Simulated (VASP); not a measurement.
# HfTe2 in VASP: further runs

Runs on HfTe2. Level: PBE+D3(BJ). Tasks: relaxation of cell and atoms.

Program: VASP 6.6.1. These are calculated values, not measurements. Logs are shortened: lines on timing, memory, paths and dates and some standing lists are left out, and cuts for length are marked.

## (1) The structure

The cell holds a slab with vacuum, 6 atoms: a = 3.992 Å, b = 3.992 Å, c = 28.511 Å, α = 90.00°, β = 90.00°, γ = 120.00°.

## (2) Relaxation of cell and atoms, PBE+D3(BJ)

Input file INCAR:

```
PREC = Accurate
ENCUT = 600
EDIFF = 1E-6
ISMEAR = 0
SIGMA = 0.03
LREAL = F
LASPH = T
NELM = 80
ALGO = Normal
ISIF = 3
LWAVE = F
LCHARG = F
GGA = PE
IVDW = 12
IBRION = 2
NSW = 90
EDIFFG = -0.01
LATTICE_CONSTRAINTS = .TRUE. .TRUE. .FALSE.
KPAR = 2
```

Input file KPOINTS:

```
Automatic mesh
0
Gamma
  9 9 1
```

Input file POSCAR:

```
HfTe2
1.0
    3.9924001500      0.0000000000      0.0000000000
   -1.9962000800      3.4575199500      0.0000000000
    0.0000000000      0.0000000000     28.5105784500
Te Hf
4 2
Direct
    0.6666666700      0.3333333400      0.3156723000
    0.3333333300      0.6666666600      0.4376696800
    0.6666666700      0.3333333400      0.5623303200
    0.3333333300      0.6666666600      0.6843277000
    0.0000000000      0.0000000000      0.3766709900
    0.0000000000      0.0000000000      0.6233290100
```

Potentials or basis: VASP PAW PBE potentials, release 64 (Te, Hf_pv).

Started as:

```console
cat potpaw_PBE.64/Te/POTCAR potpaw_PBE.64/Hf_pv/POTCAR > POTCAR
mpirun -np 2 vasp_std > vasp.out
```

OUTCAR:

```text
PREC = Accurate
   ENCUT = 600
   EDIFF = 1E-6
   ISMEAR = 0
   LREAL = F
   LASPH = T
   NELM = 80
   ISIF = 3
   GGA = PE
   IVDW = 12
   IBRION = 2
   NSW = 90
   EDIFFG = -0.01
 IVDW          = 12

 ion  position               nearest neighbor table
   1  0.667  0.333  0.316-   5 2.89   5 2.89   5 2.89
   2  0.333  0.667  0.438-   5 2.89   5 2.89   5 2.89
   3  0.667  0.333  0.562-   6 2.89   6 2.89   6 2.89
   4  0.333  0.667  0.684-   6 2.89   6 2.89   6 2.89
   5  0.000  0.000  0.377-   2 2.89   1 2.89   1 2.89   2 2.89   1 2.89   2 2.89
   6  0.000  0.000  0.623-   4 2.89   3 2.89   3 2.89   4 2.89   3 2.89   4 2.89

  LATTYP: Found a hexagonal cell.
 ALAT       =     3.9924001500
 C/A-ratio  =     7.1412126487

  Lattice vectors:

 A1 = (   3.9924001500,   0.0000000000,   0.0000000000)
 A2 = (  -1.9962000800,   3.4575199500,   0.0000000000)
 A3 = (   0.0000000000,   0.0000000000,  28.5105784500)

Analysis of symmetry for initial positions (statically):
=====================================================================
 Subroutine PRICEL returns:
 Original cell was already a primitive cell.

 Routine SETGRP: Setting up the symmetry group for a
 hexagonal supercell.

 Subroutine GETGRP returns: Found 12 space group operations
 (whereof 12 operations were pure point group operations)
 out of a pool of 24 trial point group operations.

The static configuration has the point symmetry D_3d.

Analysis of symmetry for dynamics (positions and initial velocities):
=====================================================================
 Subroutine PRICEL returns:
 Original cell was already a primitive cell.

 Routine SETGRP: Setting up the symmetry group for a
 hexagonal supercell.

 Subroutine GETGRP returns: Found 12 space group operations
 (whereof 12 operations were pure point group operations)
 out of a pool of 24 trial point group operations.

The dynamic configuration has the point symmetry D_3d.

 Subroutine INISYM returns: Found 12 space group operations
 (whereof 12 operations are pure point group operations),
 and found     1 'primitive' translations

----------------------------------------------------------------------------------------

                                     Primitive cell

  volume of cell :     393.5544

  direct lattice vectors                    reciprocal lattice vectors
     3.992400150  0.000000000  0.000000000     0.250475895  0.144612326  0.000000000
    -1.996200080  3.457519950  0.000000000     0.000000000  0.289224651  0.000000000
     0.000000000  0.000000000 28.510578450     0.000000000  0.000000000  0.035074700

  length of vectors
     3.992400150  3.992400151 28.510578450     0.289224651  0.289224651  0.035074700

  position of ions in fractional coordinates (direct lattice)
     0.666666670  0.333333340  0.315672300
     0.333333330  0.666666660  0.437669680
     0.666666670  0.333333340  0.562330320
     0.333333330  0.666666660  0.684327700
     0.000000000  0.000000000  0.376670990
     0.000000000  0.000000000  0.623329010

  ion indices of the primitive-cell ions
   primitive index   ion index
                 1           1
                 2           2
                 3           3
                 4           4
                 5           5
                 6           6

----------------------------------------------------------------------------------------

 KPOINTS: Automatic mesh

Automatic generation of k-mesh.
 Grid dimensions read from file:
 generate k-points for:    9    9    1

 Generating k-lattice:

  Cartesian coordinates                     Fractional coordinates (reciprocal lattice)
     0.027830655  0.016068036  0.000000000     0.111111111  0.000000000  0.000000000
     0.000000000  0.032136072  0.000000000     0.000000000  0.111111111  0.000000000
     0.000000000  0.000000000  0.035074700     0.000000000  0.000000000  1.000000000

  Length of vectors
     0.032136072  0.032136072  0.035074700

  Shift w.r.t. Gamma in fractional coordinates (k-lattice)
     0.000000000  0.000000000  0.000000000

 Subroutine IBZKPT returns following result:
 ===========================================

 Found     12 irreducible k-points:

 Following reciprocal coordinates:
            Coordinates               Weight
  0.000000  0.000000  0.000000      1.000000
  0.111111  0.000000  0.000000      6.000000
  0.222222  0.000000  0.000000      6.000000
  0.333333  0.000000  0.000000      6.000000
  0.444444  0.000000  0.000000      6.000000
  0.111111  0.111111  0.000000      6.000000
  0.222222  0.111111  0.000000     12.000000
  0.333333  0.111111  0.000000     12.000000
  0.444444  0.111111  0.000000      6.000000
  0.222222  0.222222  0.000000      6.000000
  0.333333  0.222222  0.000000     12.000000
  0.333333  0.333333  0.000000      2.000000
   k-points           NKPTS =     12   k-points in BZ     NKDIM =     12   number of bands    NBANDS=     26
   number of dos      NEDOS =    301   number of ions     NIONS =      6
   total plane-waves  NPLWV = 245760
   dimension x,y,z NGX =    32 NGY =   32 NGZ =  240
   dimension x,y,z NGXF=    64 NGYF=   64 NGZF=  480
   ions per type =               4   2
   NGX,Y,Z   is equivalent  to a cutoff of  13.32, 13.32, 13.99 a.u.
   NGXF,Y,Z  is equivalent  to a cutoff of  26.65, 26.65, 27.99 a.u.
 SYSTEM =  unknown system
   PREC   = accura    normal or accurate (medium, high low for compatibility)
   ISTART =      0    job   : 0-new  1-cont  2-samecut
   ICHARG =      2    charge: 1-file 2-atom 10-const
   ISPIN  =      1    spin polarized calculation?
   LNONCOLLINEAR =      F non collinear calculations
   LSORBIT =      F    spin-orbit coupling
   LASPH  =      T    aspherical Exc in radial PAW
   ENCUT  =  600.0 eV  44.10 Ry    6.64 a.u.   7.97  7.97 56.94*2*pi/ulx,y,z
   NELM   =     80;   NELMIN=  2; NELMDL= -5     # of ELM steps
   EDIFF  = 0.1E-05   stopping-criterion for ELM
   LREAL  =      F    real-space projection
   EDIFFG = -.1E-01   stopping-criterion for IOM
   NSW    =     90    number of steps for IOM
   IBRION =      2    ionic relax: 0-MD 1-quasi-New 2-CG
   NFREE  =      1    steps in history (QN), initial steepest desc. (CG)
   ISIF   =      3    stress and relaxation
   ISYM   =      2    0-nonsym 1-usesym 2-fastsym
   POTIM  = 0.5000    time-step for ionic-motion
   TEBEG  =    0.0;   TEEND  =   0.0 temperature during run
   PSTRESS=    0.0 pullay stress
   NELECT =      44.0000    total number of electrons
   NUPDOWN=      -1.0000    fix difference up-down
   EMIN   =  10.00;   EMAX   =-10.00  energy-range for DOS
   EFERMI =   0.00;   METHOD = LEGACY
   ISMEAR =     0;   SIGMA  =   0.03  broadening in eV -4-tet -1-fermi 0-gaus
   EFERMI_NEDOS =   21; number of points for ismear=-14 and -15
   IALGO  =     38    algorithm
   IMIX   =      4    mixing-type and parameters
     AMIX     =   0.40;   BMIX     =  1.00
     AMIX_MAG =   1.60;   BMIX_MAG =  1.00
  volume/ion in A,a.u.               =      65.59       442.64
  Fermi-wavevector in a.u.,A,eV,Ry     =   0.788662  1.490355  8.462652  0.621987
  Thomas-Fermi vector in A             =   1.893648
   LORBIT       =      0    0 simple, 1 ext, 2 COOP (PROOUT), +10 PAW based schemes
   GGA     = PE    functional components
   LHFCALC =     F    Hartree Fock is set to
   AEXX    =    0.0000 exact exchange contribution
   IVDW    =    12    specifies the selected vdW correction
   LEPSILON=     F    determine dielectric tensor
   LRPA    =     F    only Hartree local field effects (RPA)
 conjugate gradient relaxation of ions
 non-spin polarized calculation
 Gauss-broadening in eV      SIGMA  =   0.03
  energy-cutoff  :      600.00
  volume of cell :      393.55
 maximum number of plane-waves:     13236
 NGX is ok and might be reduce to    32
   NGX = 15   NGY = 15   NGZ =113

--------------------------------------- Ionic step        1  -------------------------------------------

 number of electron      43.9999998 magnetization

 Free energy of the ion-electron system (eV)
  ---------------------------------------------------
  ext. energy  EPLUGINS =         0.00000000
  ---------------------------------------------------
  free energy    TOTEN  =       -37.34918696 eV

  energy without entropy =      -37.34804414  energy(sigma->0) =      -37.34861555

 E-fermi :  -0.0602     XC(G=0):  -4.8500

 val. band max:       -0.0693553230   @ k =   0.4444   0.0000   0.0000
 cond. band min:       0.0309021868   @ k =   0.4444   0.0000   0.0000
 fundamental gap:      0.1002575098
 Fermi energy:        -0.0602187265

 k-point     1 :       0.0000    0.0000    0.0000
  band No.  band energies     occupation
      1     -31.7154      2.00000
      2     -31.7154      2.00000
      3     -31.7154      2.00000
      4     -31.7154      2.00000
      5     -31.7127      2.00000
      6     -31.7127      2.00000
[... 462 lines left out ...]
  FREE ENERGIE OF THE ION-ELECTRON SYSTEM (eV)
  ---------------------------------------------------
  free  energy   TOTEN  =       -39.4608263206 eV

  energy  without entropy=      -39.4596836354  energy(sigma->0) =      -39.46025498

[... ionic steps 4 to 25 ...]

--------------------------------------- Ionic step       26  -------------------------------------------

 number of electron      44.0000002 magnetization

------------------------ aborting loop because EDIFF is reached ----------------------------------------

 Edisp (eV)   -2.26367

 E8    (eV) :    -1.1227
[... 77 lines left out ...]
  energy  without entropy=      -39.5328140225  energy(sigma->0) =      -39.53338815

--------------------------------------- Ionic step       28  -------------------------------------------

 number of electron      44.0000002 magnetization

 Free energy of the ion-electron system (eV)
  ---------------------------------------------------
  ext. energy  EPLUGINS =         0.00000000
  ---------------------------------------------------
  free energy    TOTEN  =       -37.27063314 eV

  energy without entropy =      -37.26948490  energy(sigma->0) =      -37.27005902

 E-fermi :   0.1267     XC(G=0):  -4.9166

 val. band max:        0.1175903936   @ k =   0.1111   0.0000   0.0000
 cond. band min:       0.2005477749   @ k =   0.4444   0.0000   0.0000
 fundamental gap:      0.0829573813
 Fermi energy:         0.1267244741

 k-point     1 :       0.0000    0.0000    0.0000
  band No.  band energies     occupation
      1     -31.3025      2.00000
      2     -31.3025      2.00000
      3     -31.3025      2.00000
      4     -31.3025      2.00000
      5     -31.3024      2.00000
      6     -31.3024      2.00000
[... 374 lines left out ...]
  FREE ENERGIE OF THE ION-ELECTRON SYSTEM (eV)
  ---------------------------------------------------
  free  energy   TOTEN  =       -39.5339886048 eV

  energy  without entropy=      -39.5328403648  energy(sigma->0) =      -39.53341448

 reached required accuracy - stopping structural energy minimisation
```

It took 17 min on 2 MPI ranks of Intel Xeon Platinum 8559C (Emerald Rapids), shared host; peak memory 0.68 GiB.

What came out:

```yaml
Free_energy: -39.5340 eV
Relaxed_volume: 62.58 Å³/atom
Relaxed_cell: a = 3.900 Å, b = 3.900 Å, c = 28.511 Å, α = 90.00°, β = 90.00°, γ = 120.00°
Space_group_after_relaxing_to_0.05_Å: P-3m1 (No. 164)
Energy_gained_by_relaxing: 17.7 meV/atom
Ionic_steps: 28
Largest_force_after_relaxing: 0.010 eV/Å
Band_gap_on_the_k_mesh: none (metal or under the smearing width)
Dispersion_energy_per_atom: -0.377 eV
```

Forces in eV/Å, atoms in the order of the input:
```
Te   0.000  0.000 -0.010
Te   0.000  0.000 -0.006
Te   0.000  0.000  0.006
Te   0.000  0.000  0.010
Hf   0.000  0.000 -0.007
Hf   0.000  0.000  0.007
```

The path:
```csv
step,energy change (eV),largest force (eV/Å),pressure (GPa),volume (Å³)
1,0.0000,0.1974,-0.54,393.55
2,-0.0329,0.3925,0.27,381.38
3,-0.0329,0.3893,0.26,381.57
4,-0.0529,0.2578,0.10,379.20
5,-0.0670,0.0724,-0.19,375.49
6,-0.0674,0.1007,-0.25,374.65
7,-0.0674,0.0912,-0.23,374.82
8,-0.0687,0.0573,-0.13,373.15
9,-0.0688,0.0698,-0.08,372.30
10,-0.0698,0.0738,-0.09,372.25
11,-0.0725,0.0861,-0.13,372.10
12,-0.0768,0.1088,-0.21,371.79
13,-0.0811,0.1804,-0.37,371.17
14,-0.0821,0.1740,-0.35,370.91
15,-0.0847,0.1562,-0.30,370.15
16,-0.0886,0.1260,-0.19,368.63
17,-0.0899,0.1154,0.05,365.60
18,-0.0905,0.1159,-0.05,366.76
19,-0.0926,0.1188,-0.06,367.37
20,-0.0972,0.1315,-0.09,369.20
21,-0.1011,0.1778,-0.12,372.87
22,-0.1055,0.0372,0.01,373.91
23,-0.1056,0.0369,0.04,374.12
24,-0.1059,0.0358,-0.01,375.22
25,-0.1059,0.0356,-0.02,375.41
26,-0.1061,0.0120,0.02,375.44
27,-0.1061,0.0124,0.02,375.44
28,-0.1061,0.0100,0.02,375.46
```

Final structure:
```yaml
crystal:
  lattice:
    - [3.89953, 0.00000, 0.00000]
    - [-1.94977, 3.37709, 0.00000]
    - [0.00000, 0.00000, 28.51058]
  atoms:
    - { symbol: Te, position: [0.66667, 0.33333, 0.32196] }
    - { symbol: Te, position: [0.33333, 0.66667, 0.44738] }
    - { symbol: Te, position: [0.66667, 0.33333, 0.55262] }
    - { symbol: Te, position: [0.33333, 0.66667, 0.67804] }
    - { symbol: Hf, position: [0.00000, 0.00000, 0.38489] }
    - { symbol: Hf, position: [0.00000, 0.00000, 0.61511] }
```

Spin-orbit coupling is left out, which matters for the levels of Hf, Te.

## (3) Relaxation of cell and atoms, PBE+D3(BJ)

This run uses another cell than the first one, of 62.58 Å³/atom, 0.954 times its volume.

INCAR: that of step 2 with these lines changed.

```diff
@@ -2,3 +2,3 @@
 ENCUT = 600
-EDIFF = 1E-6
+EDIFF = 1E-7
 ISMEAR = 0
@@ -16,3 +16,3 @@
 NSW = 90
-EDIFFG = -0.01
+EDIFFG = -0.005
 LATTICE_CONSTRAINTS = .TRUE. .TRUE. .FALSE.
```

KPOINTS is that of step 2.

Input file POSCAR:

```
HfTe2                                   
1.0
    3.8995321410      0.0000000001      0.0000000000
   -1.9497660753      3.3770938951      0.0000000000
    0.0000000000      0.0000000000     28.5105784500
  Te              Hf            
     4     2
Direct
     0.6666666699999979    0.3333333400000029    0.3219559188471016
     0.3333333300000021    0.6666666599999971    0.4473789430241665
     0.6666666699999979    0.3333333400000029    0.5526210569758335
     0.3333333300000021    0.6666666599999971    0.6780440811528982
     0.0000000000000000    0.0000000000000000    0.3848939835404971
     0.0000000000000000    0.0000000000000000    0.6151060164595030
```

Potentials or basis: VASP PAW PBE potentials, release 64 (Te, Hf_pv).

Started as:

```console
cat potpaw_PBE.64/Te/POTCAR potpaw_PBE.64/Hf_pv/POTCAR > POTCAR
mpirun -np 2 vasp_std > vasp.out
```

Run time: 9.6 min. Hardware: 2 MPI ranks of Intel Xeon Platinum 8559C (Emerald Rapids), shared host; peak memory 0.67 GiB.

Results (log left out):

* Free energy: -39.5339 eV
* Relaxed volume: 62.54 Å³/atom
* Relaxed cell: a = 3.899 Å, b = 3.899 Å, c = 28.511 Å, α = 90.00°, β = 90.00°, γ = 120.00°
* Space group after relaxing (to 0.05 Å): P-3m1 (No. 164)
* Energy gained by relaxing: 0.1 meV/atom
* Ionic steps: 16
* Band gap on the k mesh: none (metal or under the smearing width)
* Dispersion energy per atom: -0.376 eV

Forces in eV/Å, atoms in the order of the input:
```
Te   0.000  0.000  0.000
Te   0.000  0.000  0.003
Te   0.000  0.000 -0.003
Te   0.000  0.000  0.000
Hf   0.000  0.000 -0.003
Hf   0.000  0.000  0.003
```

Step by step:
```tsv
step	energy change (eV)	largest force (eV/Å)	pressure (GPa)	volume (Å³)
1	0.0000	0.0098	0.02	375.46
2	0.0000	0.0089	0.02	375.45
3	-0.0001	0.0088	0.01	375.44
4	-0.0001	0.0112	0.01	375.41
5	-0.0003	0.0159	-0.01	375.35
6	-0.0002	0.0349	-0.05	375.22
7	-0.0003	0.0212	-0.03	375.29
8	-0.0003	0.0191	-0.03	375.25
9	-0.0003	0.0134	-0.01	375.12
10	-0.0003	0.0029	0.01	374.87
11	-0.0003	0.0056	0.00	374.95
12	-0.0003	0.0049	0.00	374.99
13	-0.0004	0.0069	0.00	375.11
14	-0.0004	0.0079	-0.01	375.17
15	-0.0004	0.0052	0.00	375.20
16	-0.0004	0.0029	0.00	375.27
```

Final structure:
```
Te Hf
1.0
     3.89853    0.00000    0.00000
    -1.94927    3.37623    0.00000
     0.00000    0.00000   28.51058
Te Hf
4 2
Direct
  0.66667 0.33333 0.32134
  0.33333 0.66667 0.44687
  0.66667 0.33333 0.55314
  0.33333 0.66667 0.67866
  0.00000 0.00000 0.38433
  0.00000 0.00000 0.61567
```

Levels at points of the mesh, in eV from the Fermi level:
```
           k point  band 20  band 21  band 22  band 23  band 24  band 25
(0.00, 0.00, 0.00)     0.40     0.57     0.57     0.88     1.02     1.02
```
